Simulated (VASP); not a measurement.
# H on the Cu site in a supercell of Cu2O (Cuprite), part 9 of 11

Wanted: what H on the Cu site costs in Cu2O (Cuprite) and how the lattice relaxes round it. The start is a cell from a database of measured crystal structures.

VASP 6.6.1, plane waves and PAW; the level of theory is named at each step.

So far. Step 9 (Going on with the relaxation, charge 0): The 2 first neighbours (O) lie 1.87 Å from the site in the perfect crystal and 1.40 Å on average from the atom on it after the relaxation (-24.8 %, spread from 1.02 to 1.79 Å).

The database entry behind the starting cell differs from later determinations by our own check (0.1 to 0.3 % short, probably kX units), so it need not match the best structure at ambient conditions.

### 13. Going on with the relaxation, charge 2

Level of this step: PBE, no spin polarisation; plane waves and PAW (H, Cu, O) (VASP).

This cell carries charge +2, set by NELECT and balanced by a uniform background.

File INCAR:

```
SYSTEM = Cu15HO8
PREC = Normal
ENCUT = 400
EDIFF = 1E-05
NELM = 120
ISMEAR = 0
SIGMA = 0.05
LREAL = Auto
ALGO = Fast
GGA = PE
NELECT = 212
NBANDS = 131
LORBIT = 11
LWAVE = True
LCHARG = .FALSE.
NCORE = 4
IBRION = 1
NSW = 50
ISIF = 2
EDIFFG = -0.03
POTIM = 0.3
MAXMIX = 40
ISYM = 0
```

File POSCAR:

```
Cu15HO8
1.0
   -4.3088677702      4.3088677702      4.3088677702
    4.3088677702     -4.3088677702      4.3088677702
    4.3088677702      4.3088677702     -4.3088677702
H Cu O
1 15 8
Direct
    0.4993625216      0.8183365182      0.4992781914
    0.9968517692      0.2466492654      0.4993345046
    0.0020587743      0.7487041188      0.0018771914
    0.4996906516      0.2466694124      0.9972839616
    0.4994757091      0.5185398120      0.7390386793
    0.0160284581      0.0050991405      0.7597358414
    0.9828504450      0.4884698669      0.2434569903
    0.4994430429      0.9686785269      0.2461321344
    0.7388969835      0.5179528077      0.4993478785
    0.2460180437      0.9689060107      0.4996489534
    0.2438167370      0.4890760346      0.9830506240
    0.7596661413      0.0052317527      0.0156572260
    0.2591588811      0.2778603500      0.2591241885
    0.7550540162      0.7447741882      0.2387845317
    0.7523156291      0.2217288984      0.7524341265
    0.2387569645      0.7447287216      0.7552145611
    0.4994936018      0.5418413376      0.4994214464
    0.0040458911      0.9948325883      0.4992437963
    0.9947332522      0.4899721153      0.9946183759
    0.5000581688      0.9949108915      0.0051105262
    0.0151437312      0.0112099240      0.0154775090
    0.4997199249      0.4957062611      0.9842376776
    0.4995695680      0.9524561189      0.4988573820
    0.9835083737      0.4945551083      0.4989252726
```

File KPOINTS:

```
Automatic mesh
0
Gamma
2 2 2
0 0 0
```

The projector-augmented-wave data sets are H, Cu and O (PBE family, release 64).

Run with:

```bash
> mpirun -np 4 vasp_std
```

The log of the run:

```text
[... set-up lines as in an earlier step ...]
 entering main loop
       N       E                     dE             d eps       ncg     rms          rms(c)
DAV:   1     0.239373279630E+04    0.23937E+04   -0.74334E+04  2096   0.204E+03
DAV:   2     0.472820662097E+03   -0.19209E+04   -0.18277E+04  2096   0.515E+02
DAV:   3    -0.522635422000E+02   -0.52508E+03   -0.48645E+03  2500   0.269E+02
DAV:   4    -0.138857003900E+03   -0.86593E+02   -0.81621E+02  3197   0.117E+02
DAV:   5    -0.142467172217E+03   -0.36102E+01   -0.35484E+01  3064   0.331E+01BRMIX: very serious problems
 the old and the new charge density differ
 old charge density:   214.00000 new  211.99999
    0.382E+01
RMM:   6    -0.130499803669E+03    0.11967E+02   -0.24021E+02  2168   0.101E+02    0.286E+01
RMM:   7    -0.117395522521E+03    0.13104E+02   -0.78520E+01  2303   0.581E+01    0.838E+00
RMM:   8    -0.117015837782E+03    0.37968E+00   -0.46773E+00  2557   0.840E+00    0.678E+00
RMM:   9    -0.116832631680E+03    0.18321E+00   -0.11448E+00  2367   0.562E+00    0.465E+00
RMM:  10    -0.116673162130E+03    0.15947E+00   -0.65920E-01  2343   0.417E+00    0.217E+00
RMM:  11    -0.116667473198E+03    0.56889E-02   -0.24979E-01  2221   0.272E+00    0.197E+00
RMM:  12    -0.116631529421E+03    0.35944E-01   -0.12923E-01  2310   0.208E+00    0.343E-01
RMM:  13    -0.116635356250E+03   -0.38268E-02   -0.54693E-02  2826   0.635E-01    0.264E-01
RMM:  14    -0.116634754254E+03    0.60200E-03   -0.27738E-03  2321   0.244E-01    0.129E-01
RMM:  15    -0.116634918397E+03   -0.16414E-03   -0.12869E-03  2381   0.168E-01    0.127E-01
RMM:  16    -0.116634996235E+03   -0.77839E-04   -0.85838E-04  2349   0.147E-01    0.650E-02
RMM:  17    -0.116634951315E+03    0.44920E-04   -0.30139E-04  2308   0.721E-02    0.246E-02
RMM:  18    -0.116634951191E+03    0.12427E-06   -0.10645E-04  2132   0.418E-02    0.197E-02
RMM:  19    -0.116634953063E+03   -0.18715E-05   -0.34035E-05  1448   0.256E-02
   1 F= -.11663495E+03 E0= -.11662443E+03  d E =-.116635E+03
 BRION: g(F)=  0.313E-02 g(S)=  0.000E+00
 bond charge predicted
       N       E                     dE             d eps       ncg     rms          rms(c)
DAV:   1    -0.116635252233E+03   -0.30104E-03   -0.49963E-01  2296   0.222E+00    0.107E-01
RMM:   2    -0.116636475844E+03   -0.12236E-02   -0.12700E-02  2288   0.621E-01    0.531E-02
RMM:   3    -0.116636925417E+03   -0.44957E-03   -0.44447E-03  2720   0.248E-01    0.718E-02
RMM:   4    -0.116636894041E+03    0.31376E-04   -0.45595E-04  2279   0.964E-02    0.386E-02
RMM:   5    -0.116636891071E+03    0.29705E-05   -0.85145E-05  1858   0.381E-02
   2 F= -.11663689E+03 E0= -.11662645E+03  d E =-.193801E-02
[...]
3 F= -.11663724E+03 E0= -.11662682E+03  d E =-.345728E-03
[...]
4 F= -.11663741E+03 E0= -.11662701E+03  d E =-.176650E-03
 BRION: g(F)=  0.158E-03 g(S)=  0.000E+00 retain N=  3 mean eig= 1.12
 eig:   0.996  1.182  1.182
 bond charge predicted
       N       E                     dE             d eps       ncg     rms          rms(c)
DAV:   1    -0.116637542222E+03   -0.12798E-03   -0.36882E-02  2160   0.588E-01    0.274E-02
RMM:   2    -0.116637594886E+03   -0.52663E-04   -0.57268E-04  2261   0.141E-01    0.155E-02
RMM:   3    -0.116637612432E+03   -0.17546E-04   -0.18771E-04  2221   0.568E-02    0.676E-03
RMM:   4    -0.116637612571E+03   -0.13915E-06   -0.13750E-05  1254   0.217E-02
   5 F= -.11663761E+03 E0= -.11662724E+03  d E =-.199122E-03
 BRION: g(F)=  0.737E-04 g(S)=  0.000E+00 retain N=  4 mean eig= 4.31
 eig:   7.544  7.544  1.075  1.075
 reached required accuracy - stopping structural energy minimisation
 writing wavefunctions
```

Run time: 2.9 min. Hardware: 4 MPI ranks of AMD EPYC 7R43, shared host; peak memory 0.59 GiB.

OUTCAR, selected parts (step 13):

```text
NELECT = 212

 ion  position               nearest neighbor table
   1  0.499  0.818  0.499-  23 1.00
   2  0.997  0.247  0.499-  24 1.89  18 1.90
   3  0.002  0.749  0.002-  21 1.90  19 1.90
   4  0.500  0.247  0.997-  22 1.89  20 1.90
   5  0.499  0.519  0.739-  17 1.85  22 1.89
   6  0.016  0.005  0.760-  18 1.89  21 1.90
   7  0.983  0.488  0.243-  24 1.89  19 1.89
   8  0.499  0.969  0.246-  20 1.87  23 1.93
   9  0.739  0.518  0.499-  17 1.85  24 1.89
  10  0.246  0.969  0.500-  18 1.88  23 1.94
  11  0.244  0.489  0.983-  22 1.89  19 1.89
  12  0.760  0.005  0.016-  20 1.89  21 1.89
  13  0.259  0.278  0.259-  17 1.86  21 1.88
  14  0.755  0.745  0.239-  22 1.89  18 1.89
  15  0.752  0.222  0.752-  19 1.88  23 1.93
  16  0.239  0.745  0.755-  24 1.90  20 1.90
  17  0.499  0.542  0.499-   5 1.85   9 1.85  13 1.86
  18  0.004  0.995  0.499-  10 1.88   6 1.89  14 1.89   2 1.90
  19  0.995  0.490  0.995-  15 1.88  11 1.89   7 1.89   3 1.90
  20  0.500  0.995  0.005-   8 1.87  12 1.89  16 1.90   4 1.90
  21  0.015  0.011  0.015-  13 1.88  12 1.89   3 1.90   6 1.90
  22  0.500  0.496  0.984-  14 1.89  11 1.89   5 1.89   4 1.89
  23  0.500  0.952  0.499-   1 1.00   8 1.93  15 1.93  10 1.94
  24  0.984  0.495  0.499-   2 1.89   7 1.89   9 1.89  16 1.90

 E-fermi :   3.5329

 k-point     1 :       0.0000    0.0000    0.0000
  band No.  band energies     occupation
    ...
    100       3.1367      2.00000
    101       3.1469      2.00000
    102       3.1469      2.00000
    103       3.2750      2.00000
    104       3.2754      2.00000
    105       3.5970      0.06957
    106       3.7405      0.00000
    107       3.7406      0.00000
    108       4.1980      0.00000
    109       5.4053      0.00000
    ...

  Total      -32.6711549    -32.6728502    -32.6704889      0.4546729      0.4449931     -0.4784517
  in kB     -163.5782574   -163.5867455   -163.5749228      2.2764607      2.2279956     -2.3955168
  external PRESSURE =    -163.5799752 kB  Pullay stress =       0.0000000 kB

 POSITION                                       TOTAL-FORCE (eV/Angst)
 -----------------------------------------------------------------------------------
      3.52754      0.77476      3.52858         0.013480     -0.010957      0.008939
     -1.08172      5.38514      3.20495         0.002584     -0.001761     -0.001922
      3.22641     -3.20926      3.22755         0.002583      0.001095      0.001026
      3.20599      5.38706     -1.08114        -0.002916     -0.005462      0.002615
      3.26403      3.10480      1.19952        -0.016713      0.006575     -0.007990
      3.22768      3.32206     -3.18560        -0.002711     -0.002783     -0.006423
     -1.08160      3.18066      5.29060        -0.002739      0.004877      0.001887
      3.08389     -0.96137      5.26543         0.007825     -0.009188      0.007804
      1.19762      3.10546      3.26173        -0.005514      0.004552     -0.012981
      5.26667     -0.96155      3.08426         0.004826     -0.008345      0.006651
      5.29197      3.18080     -1.07875        -0.000507      0.005110     -0.006291
     -3.18613      3.32035      3.22908        -0.006252      0.000116     -0.005040
      1.19777      1.04049      1.19794        -0.005661      0.014149     -0.005856
      0.98403      1.07420      5.43223        -0.000711      0.005604     -0.005065
      0.95677      5.52765      0.95623         0.006860     -0.006782      0.008417
      5.43232      1.07448      0.98281        -0.005966      0.005001      0.000875
      2.33513      1.96730      2.33553         0.000932      0.002547     -0.000489
      6.42142     -2.11755      2.15419         0.001759      0.000417     -0.003372
      2.11118      6.45901      2.11200         0.004235      0.001618      0.003812
      2.15435     -2.11670      6.42086        -0.004621     -0.003498      0.003542
      0.04622      0.08103      0.04645         0.000924      0.003175      0.001364
      4.22274      4.25715      0.04774        -0.000848      0.000770     -0.001180
      4.10620      0.19663      4.10613         0.009540     -0.008115      0.009900
      0.04648      4.25653      4.22232        -0.000388      0.001286     -0.000224
 -----------------------------------------------------------------------------------
    total drift:                                0.005508      0.000241      0.003611

  FREE ENERGIE OF THE ION-ELECTRON SYSTEM (eV)
  ---------------------------------------------------
  free  energy   TOTEN  =      -116.6376125707 eV

  energy  without entropy=     -116.6168670748  energy(sigma->0) =     -116.62723982

[... 6 parts as in an earlier step ...]

[... 8 further parts left out ...]
```

CONTCAR:

```
Cu15HO8
   1.00000000000000
    -4.3088677702000000    4.3088677702000000    4.3088677702000000
     4.3088677702000000   -4.3088677702000000    4.3088677702000000
     4.3088677702000000    4.3088677702000000   -4.3088677702000000
  H               Cu              O
     1    15     8
Direct
     0.4993581417901038    0.8187905348153750    0.4992372418598894
     0.9967923925430731    0.2463793473866487    0.4993674238211873
     0.0021220805014023    0.7489164074258315    0.0019896953456060
     0.4996578631834656    0.2465669825701788    0.9971353762478614
     0.4994724528947450    0.5179502495694769    0.7390377755034744
     0.0158348998314414    0.0048827917877917    0.7600309003149956
     0.9830026319233324    0.4884115401614329    0.2435742223492717
     0.4994419916874915    0.9688523995563010    0.2462965238241044
     0.7388467664782646    0.5174612148615577    0.4993279792155598
     0.2463182046181177    0.9690392171530035    0.4995644450944769
     0.2439209820693501    0.4889009496134620    0.9831780660992170
     0.7599945066388243    0.0049840380679326    0.0155751488479570
     0.2597463398716888    0.2779975949270368    0.2597266904432877
     0.7550039052245893    0.7445405891654681    0.2388360712825540
     0.7523884010621859    0.2219840830610219    0.7524511706527461
     0.2387278303675232    0.7444096994325075    0.7550472442064134
     0.4992982755913123    0.5419820025604124    0.4992527070635229
     0.0042510192882923    0.9951112903026439    0.4994198389045592
     0.9945774698874287    0.4900566851051436    0.9944827410908965
     0.4994540007551431    0.9950655676058527    0.0043699015156831
     0.0147931141793711    0.0107536289346456    0.0147664317985884
     0.4995382086521473    0.4955452714847611    0.9840035683329973
     0.4992914426753966    0.9529564271159406    0.4992992376387523
     0.9838843581852894    0.4953512573355563    0.4993211686463864
```

Step by step:

```csv
step,energy less that of the first step (eV),largest force (eV/Å)
1,0.0000,0.1253
2,-0.0019,0.0489
3,-0.0023,0.0501
4,-0.0025,0.0484
5,-0.0027,0.0197
```

Final coordinates:

```cif
data_structure
_symmetry_space_group_name_H-M 'P 1'
_symmetry_Int_Tables_number 1
_cell_length_a 7.4632
_cell_length_b 7.4632
_cell_length_c 7.4632
_cell_angle_alpha 109.471
_cell_angle_beta 109.471
_cell_angle_gamma 109.471
_cell_volume 320.00
loop_
_atom_site_label
_atom_site_type_symbol
_atom_site_fract_x
_atom_site_fract_y
_atom_site_fract_z
_atom_site_occupancy
H1 H 0.49936 0.81879 0.49924 1
Cu2 Cu 0.99679 0.24638 0.49937 1
Cu3 Cu 0.00212 0.74892 0.00199 1
Cu4 Cu 0.49966 0.24657 0.99714 1
Cu5 Cu 0.49947 0.51795 0.73904 1
Cu6 Cu 0.01583 0.00488 0.76003 1
Cu7 Cu 0.98300 0.48841 0.24357 1
Cu8 Cu 0.49944 0.96885 0.24630 1
Cu9 Cu 0.73885 0.51746 0.49933 1
Cu10 Cu 0.24632 0.96904 0.49956 1
Cu11 Cu 0.24392 0.48890 0.98318 1
Cu12 Cu 0.75999 0.00498 0.01558 1
Cu13 Cu 0.25975 0.27800 0.25973 1
Cu14 Cu 0.75500 0.74454 0.23884 1
Cu15 Cu 0.75239 0.22198 0.75245 1
Cu16 Cu 0.23873 0.74441 0.75505 1
O17 O 0.49930 0.54198 0.49925 1
O18 O 0.00425 0.99511 0.49942 1
O19 O 0.99458 0.49006 0.99448 1
O20 O 0.49945 0.99507 0.00437 1
O21 O 0.01479 0.01075 0.01477 1
O22 O 0.49954 0.49555 0.98400 1
O23 O 0.49929 0.95296 0.49930 1
O24 O 0.98388 0.49535 0.49932 1
```

Numbers from this step:

| Quantity | Value |
| --- | --- |
| electronic cycles | 36 |
| electrons | 212 |
| free energy (TOTEN) | -116.6376 eV |
| energy at zero smearing | -116.6272 eV |
| Fermi energy | 3.533 eV |

The run ended after 5 ionic steps, 0.003 eV below its first step, once the forces on the free atoms met EDIFFG = -0.03.

H left its start by 0.52 Å, and its nearest neighbours now lie at 1.00, 2.07 and 2.50 Å.

Levels at the Fermi energy are partly filled: the carrier is shared among close levels or spread over a band.

(Part 9 of 11 ends here.)

[Lines on the potential files, build, host, timing and source positions are cut from VASP's logs without a mark.]

[Logs are printed without paths, hosts, clocks, repeated set-up lines and the standing remarks that a program may print on its own settings, such as how far it seeks lower states.]

[Hosts, paths, dates, database ids (printed as entryN), source tags and the programs' standing remarks are cut or masked in the printed files.]

[In band tables of VASP the shares of atoms and orbitals are scaled to a sum of 1 inside the atoms' spheres.]

[Runs that stopped without an error message from VASP are left out.]
